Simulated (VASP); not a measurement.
# YSi (Cmcm) in VASP: a series of runs

YSi is run at these levels: PBEsol; tasks: relaxation of cell and atoms, single point.

Program: VASP 6.6.1. These are calculated values, not measurements. Logs are shortened: lines on timing, memory, paths and dates and some standing lists are left out, and cuts for length are marked.

## Step 1: The cell of the first run

Symmetry: Cmcm, No. 63, orthorhombic system. Conventional cell: a = 4.287 Å, b = 10.568 Å, c = 3.834 Å, α = 90.00°, β = 90.00°, γ = 90.00°. Within 3.9 Å of Y (site symmetry m2m) lie 7 Si at 2.96 to 3.13 Å and 8 Y at 3.54 to 3.83 Å. Si (site symmetry m2m) has 2 Si at 2.49 Å and 7 Y at 2.96 to 3.13 Å within 3.3 Å.

## Step 2: Relaxation of cell and atoms, PBEsol

Input file INCAR:

```
SYSTEM = YSi
PREC = Accurate
ENCUT = 600
EDIFF = 1E-7
ISMEAR = 0
SIGMA = 0.1
LREAL = .False.
LASPH = .True.
NELM = 60
ALGO = Normal
ISIF = 3
LWAVE = .False.
LCHARG = .False.
GGA = PS
IBRION = 2
NSW = 100
EDIFFG = -0.005
```

Input file KPOINTS:

```
regular mesh
0
Gamma
  10 10 12
  0 0 0
```

Input file POSCAR:

```
YSi
1.0
    2.1432990152     -5.2837738283      0.0000000000
    2.1432990152      5.2837738283      0.0000000000
    0.0000000000      0.0000000000      3.8336549400
Y Si
2 2
Direct
    0.1406278200      0.8593721800      0.2500000000
    0.8593721800      0.1406278200      0.7500000000
    0.4244761200      0.5755238800      0.2500000000
    0.5755238800      0.4244761200      0.7500000000
```

Potentials or basis: VASP PAW PBE potentials, release 64 (Y_sv, Si).

Started as:

```
> cat potpaw_PBE.64/Y_sv/POTCAR potpaw_PBE.64/Si/POTCAR > POTCAR
> mpirun -np 1 vasp_std > vasp.out
```

OUTCAR:

```text
SYSTEM = YSi
   PREC = Accurate
   ENCUT = 600
   EDIFF = 1E-7
   ISMEAR = 0
   LREAL = .False.
   LASPH = .True.
   NELM = 60
   ISIF = 3
   GGA = PS
   IBRION = 2
   NSW = 100
   EDIFFG = -0.005

 ion  position               nearest neighbor table
   1  0.141  0.859  0.250-   4 2.96   4 2.96   4 2.96   4 2.96   3 3.00   3 3.13   3 3.13   2 3.54
                             2 3.54   2 3.69   2 3.69   2 3.69   2 3.69
   2  0.859  0.141  0.750-   3 2.96   3 2.96   3 2.96   3 2.96   4 3.00   4 3.13   4 3.13   1 3.54
                             1 3.54   1 3.69   1 3.69   1 3.69   1 3.69
   3  0.424  0.576  0.250-   4 2.49   4 2.49   2 2.96   2 2.96   2 2.96   2 2.96   1 3.00   1 3.13
                             1 3.13
   4  0.576  0.424  0.750-   3 2.49   3 2.49   1 2.96   1 2.96   1 2.96   1 2.96   2 3.00   2 3.13
                             2 3.13

  LATTYP: Found a base centered orthorhombic cell.
 ALAT       =     4.2865980304
 B/A-ratio  =     2.4652527673
 C/A-ratio  =     0.8943350678

  Lattice vectors:

 A1 = (   2.1432990152,  -5.2837738283,   0.0000000000)
 A2 = (   2.1432990152,   5.2837738283,   0.0000000000)
 A3 = (   0.0000000000,   0.0000000000,   3.8336549400)

Analysis of symmetry for initial positions (statically):
=====================================================================
 Subroutine PRICEL returns:
 Original cell was already a primitive cell.

 Routine SETGRP: Setting up the symmetry group for a
 base centered orthorhombic supercell.

 Subroutine GETGRP returns: Found  8 space group operations
 (whereof  4 operations were pure point group operations)
 out of a pool of  8 trial point group operations.

The static configuration has the point symmetry C_2h.
 The point group associated with its full space group is D_2h.

Analysis of symmetry for dynamics (positions and initial velocities):
=====================================================================
 Subroutine PRICEL returns:
 Original cell was already a primitive cell.

 Routine SETGRP: Setting up the symmetry group for a
 base centered orthorhombic supercell.

 Subroutine GETGRP returns: Found  8 space group operations
 (whereof  4 operations were pure point group operations)
 out of a pool of  8 trial point group operations.

The dynamic configuration has the point symmetry C_2h.
 The point group associated with its full space group is D_2h.

 Subroutine INISYM returns: Found  8 space group operations
 (whereof  4 operations are pure point group operations),
 and found     1 'primitive' translations

----------------------------------------------------------------------------------------

                                     Primitive cell

  volume of cell :      86.8300

  direct lattice vectors                    reciprocal lattice vectors
     2.143299015 -5.283773828  0.000000000     0.233285228 -0.094629334  0.000000000
     2.143299015  5.283773828  0.000000000     0.233285228  0.094629334  0.000000000
     0.000000000  0.000000000  3.833654940     0.000000000  0.000000000  0.260847681

  length of vectors
     5.701929194  5.701929194  3.833654940     0.251747311  0.251747311  0.260847681

  position of ions in fractional coordinates (direct lattice)
     0.140627820  0.859372180  0.250000000
     0.859372180  0.140627820  0.750000000
     0.424476120  0.575523880  0.250000000
     0.575523880  0.424476120  0.750000000

  ion indices of the primitive-cell ions
   primitive index   ion index
                 1           1
                 2           2
                 3           3
                 4           4

----------------------------------------------------------------------------------------

 KPOINTS: regular mesh

Automatic generation of k-mesh.
 Grid dimensions read from file:
 generate k-points for:   10   10   12

 Generating k-lattice:

  Cartesian coordinates                     Fractional coordinates (reciprocal lattice)
     0.023328523 -0.009462933  0.000000000     0.100000000  0.000000000  0.000000000
     0.023328523  0.009462933  0.000000000     0.000000000  0.100000000  0.000000000
     0.000000000  0.000000000  0.021737307     0.000000000  0.000000000  0.083333333

  Length of vectors
     0.025174731  0.025174731  0.021737307

  Shift w.r.t. Gamma in fractional coordinates (k-lattice)
     0.000000000  0.000000000  0.000000000

 Subroutine IBZKPT returns following result:
 ===========================================

 Found    217 irreducible k-points:

 Following reciprocal coordinates:
            Coordinates               Weight
  0.000000  0.000000  0.000000      1.000000
  0.100000 -0.000000  0.000000      4.000000
  0.200000 -0.000000  0.000000      4.000000
  0.300000  0.000000  0.000000      4.000000
  0.400000 -0.000000  0.000000      4.000000
  0.500000 -0.000000  0.000000      2.000000
[... 16 lines left out ...]
  0.300000  0.300000  0.000000      2.000000
  0.400000  0.300000  0.000000      4.000000
 [... further k-points ...]
   k-points           NKPTS =    217   k-points in BZ     NKDIM =    217   number of bands    NBANDS=     19
   number of dos      NEDOS =    301   number of ions     NIONS =      4
   total plane-waves  NPLWV =  73728
   dimension x,y,z NGX =    48 NGY =   48 NGZ =   32
   dimension x,y,z NGXF=    96 NGYF=   96 NGZF=   64
   ions per type =               2   2
   NGX,Y,Z   is equivalent  to a cutoff of  13.99, 13.99, 13.88 a.u.
   NGXF,Y,Z  is equivalent  to a cutoff of  27.99, 27.99, 27.75 a.u.
 SYSTEM =  YSi
   PREC   = accura    normal or accurate (medium, high low for compatibility)
   ISTART =      0    job   : 0-new  1-cont  2-samecut
   ICHARG =      2    charge: 1-file 2-atom 10-const
   ISPIN  =      1    spin polarized calculation?
   LNONCOLLINEAR =      F non collinear calculations
   LSORBIT =      F    spin-orbit coupling
   LASPH  =      T    aspherical Exc in radial PAW
   ENCUT  =  600.0 eV  44.10 Ry    6.64 a.u.  11.39 11.39  7.66*2*pi/ulx,y,z
   NELM   =     60;   NELMIN=  2; NELMDL= -5     # of ELM steps
   EDIFF  = 0.1E-06   stopping-criterion for ELM
   LREAL  =      F    real-space projection
   EDIFFG = -.5E-02   stopping-criterion for IOM
   NSW    =    100    number of steps for IOM
   IBRION =      2    ionic relax: 0-MD 1-quasi-New 2-CG
   NFREE  =      1    steps in history (QN), initial steepest desc. (CG)
   ISIF   =      3    stress and relaxation
   ISYM   =      2    0-nonsym 1-usesym 2-fastsym
   POTIM  = 0.5000    time-step for ionic-motion
   TEBEG  =    0.0;   TEEND  =   0.0 temperature during run
   PSTRESS=    0.0 pullay stress
   NELECT =      30.0000    total number of electrons
   NUPDOWN=      -1.0000    fix difference up-down
   EMIN   =  10.00;   EMAX   =-10.00  energy-range for DOS
   EFERMI =   0.00;   METHOD = LEGACY
   ISMEAR =     0;   SIGMA  =   0.10  broadening in eV -4-tet -1-fermi 0-gaus
   EFERMI_NEDOS =   21; number of points for ismear=-14 and -15
   IALGO  =     38    algorithm
   IMIX   =      4    mixing-type and parameters
     AMIX     =   0.40;   BMIX     =  1.00
     AMIX_MAG =   1.60;   BMIX_MAG =  1.00
  volume/ion in A,a.u.               =      21.71       146.49
  Fermi-wavevector in a.u.,A,eV,Ry     =   1.148749  2.170821 17.954587  1.319625
  Thomas-Fermi vector in A             =   2.285423
   LORBIT       =      0    0 simple, 1 ext, 2 COOP (PROOUT), +10 PAW based schemes
   GGA     = PS    functional components
   LHFCALC =     F    Hartree Fock is set to
   AEXX    =    0.0000 exact exchange contribution
   IVDW    =     0    specifies the selected vdW correction
   LEPSILON=     F    determine dielectric tensor
   LRPA    =     F    only Hartree local field effects (RPA)
 conjugate gradient relaxation of ions
 non-spin polarized calculation
 Gauss-broadening in eV      SIGMA  =   0.10
  energy-cutoff  :      600.00
  volume of cell :       86.83
 maximum number of plane-waves:      2923
 NGX is ok and might be reduce to    48
   NGX = 23   NGY = 23   NGZ = 15

--------------------------------------- Ionic step        1  -------------------------------------------

 number of electron      30.0000002 magnetization

 Free energy of the ion-electron system (eV)
  ---------------------------------------------------
  ext. energy  EPLUGINS =         0.00000000
  ---------------------------------------------------
  free energy    TOTEN  =       -28.82704060 eV

  energy without entropy =      -28.81466600  energy(sigma->0) =      -28.82085330

------------------------ aborting loop because EDIFF is reached ----------------------------------------

  FORCE on cell =-STRESS in cart. coord.  units (eV):
  Direction    XX          YY          ZZ          XY          YZ          ZX
  --------------------------------------------------------------------------------------
  -------------------------------------------------------------------------------------
  Total       -1.6248831     -1.5082654     -1.2890905      0.0000000      0.0000000      0.0000000
  in kB      -29.9821453    -27.8303302    -23.7861414      0.0000000      0.0000000      0.0000000
  external PRESSURE =     -27.1995390 kB  Pullay stress =       0.0000000 kB
[... 213 lines left out ...]
  energy  without entropy=      -28.8386376624  energy(sigma->0) =      -28.84462294

--------------------------------------- Ionic step        7  -------------------------------------------

 number of electron      30.0000000 magnetization

 Free energy of the ion-electron system (eV)
  ---------------------------------------------------
  ext. energy  EPLUGINS =         0.00000000
  ---------------------------------------------------
  free energy    TOTEN  =       -28.85061068 eV

  energy without entropy =      -28.83863963  energy(sigma->0) =      -28.84462515

 E-fermi :   5.5987     XC(G=0): -10.5598

 val. band max:        5.5986481643   @ k =   0.5000   0.3000   0.5000
 cond. band min:       5.6047684954   @ k =   0.3000   0.1000   0.3333
 fundamental gap:      0.0061203311
 Fermi energy:         5.5986808383

 k-point     1 :       0.0000    0.0000    0.0000
  band No.  band energies     occupation
      1     -36.4050      2.00000
      2     -36.3359      2.00000
      3     -16.7175      2.00000
      4     -16.5107      2.00000
      5     -16.4436      2.00000
      6     -16.4280      2.00000
[... 11 lines left out ...]
     18       8.2368      0.00000
     19       8.2607      0.00000
[... 489 lines left out ...]
      3     -16.7031      2.00000
      4     -16.5396      2.00000
      5     -16.4795      2.00000
      6     -16.3589      2.00000
[... 11 lines left out ...]
     18       7.4582      0.00000
     19       7.6924      0.00000

 [... further k-points ...]

------------------------ aborting loop because EDIFF is reached ----------------------------------------

  FORCE on cell =-STRESS in cart. coord.  units (eV):
  Direction    XX          YY          ZZ          XY          YZ          ZX
  --------------------------------------------------------------------------------------
  -------------------------------------------------------------------------------------
  Total        0.0183740     -0.0196487      0.0054512      0.0000000      0.0000000      0.0000000
  in kB        0.3493836     -0.3736235      0.1036547      0.0000000      0.0000000      0.0000000
  external PRESSURE =       0.0264716 kB  Pullay stress =       0.0000000 kB
[... 19 lines left out ...]
  FREE ENERGIE OF THE ION-ELECTRON SYSTEM (eV)
  ---------------------------------------------------
  free  energy   TOTEN  =       -28.8506106808 eV

  energy  without entropy=      -28.8386396288  energy(sigma->0) =      -28.84462515

 reached required accuracy - stopping structural energy minimisation
```

Wall time 63 min (1 thread of Intel Xeon 8259CL, shared host); peak memory 0.63 GiB.

Results:

```
Free energy                           : -28.8506 eV
Relaxed volume                        : 21.06 Å³/atom
Relaxed cell                          : a = 5.640 Å, b = 5.640 Å, c = 3.808 Å, α = 90.00°, β = 90.00°, γ = 135.92°
Space group after relaxing (to 0.1 Å) : Cmcm (No. 63)
Energy gained by relaxing             : 5.9 meV/atom
Ionic steps                           : 7
Pressure after relaxing               : 0.0 GPa
Largest force after relaxing          : 0.005 eV/Å
Band gap on the k mesh                : zero (bands 15 and 16 overlap by 1.66 eV)
```

Forces in eV/Å, atoms in the order of the input:
```
Y    0.000  0.005  0.000
Y    0.000 -0.005  0.000
Si   0.000  0.000  0.000
Si   0.000  0.000  0.000
```

Step by step:
| step | energy change (eV) | largest force (eV/Å) | pressure (GPa) | volume (Å³) |
| --- | --- | --- | --- | --- |
| 1 | 0.0000 | 0.0640 | -2.72 | 86.83 |
| 2 | -0.0086 | 0.0671 | 2.42 | 82.28 |
| 3 | -0.0230 | 0.0657 | 0.03 | 84.24 |
| 4 | -0.0235 | 0.0302 | 0.01 | 84.25 |
| 5 | -0.0235 | 0.0133 | 0.00 | 84.26 |
| 6 | -0.0236 | 0.0074 | 0.00 | 84.26 |
| 7 | -0.0236 | 0.0048 | 0.00 | 84.26 |

Final structure:
```
CELL_PARAMETERS angstrom
2.11632 -5.22767 0.00000
2.11632 5.22767 0.00000
0.00000 0.00000 3.80795
ATOMIC_POSITIONS crystal
Y 0.14038 0.85962 0.25000
Y 0.85962 0.14038 0.75000
Si 0.42378 0.57622 0.25000
Si 0.57622 0.42378 0.75000
```

Caveat: the PAW data sets were made with another functional, which shifts forces and pressure a little.

(Continued in part 2 of 2.)

The gap in the log of VASP goes by the Fermi energy; the results here count the filled bands.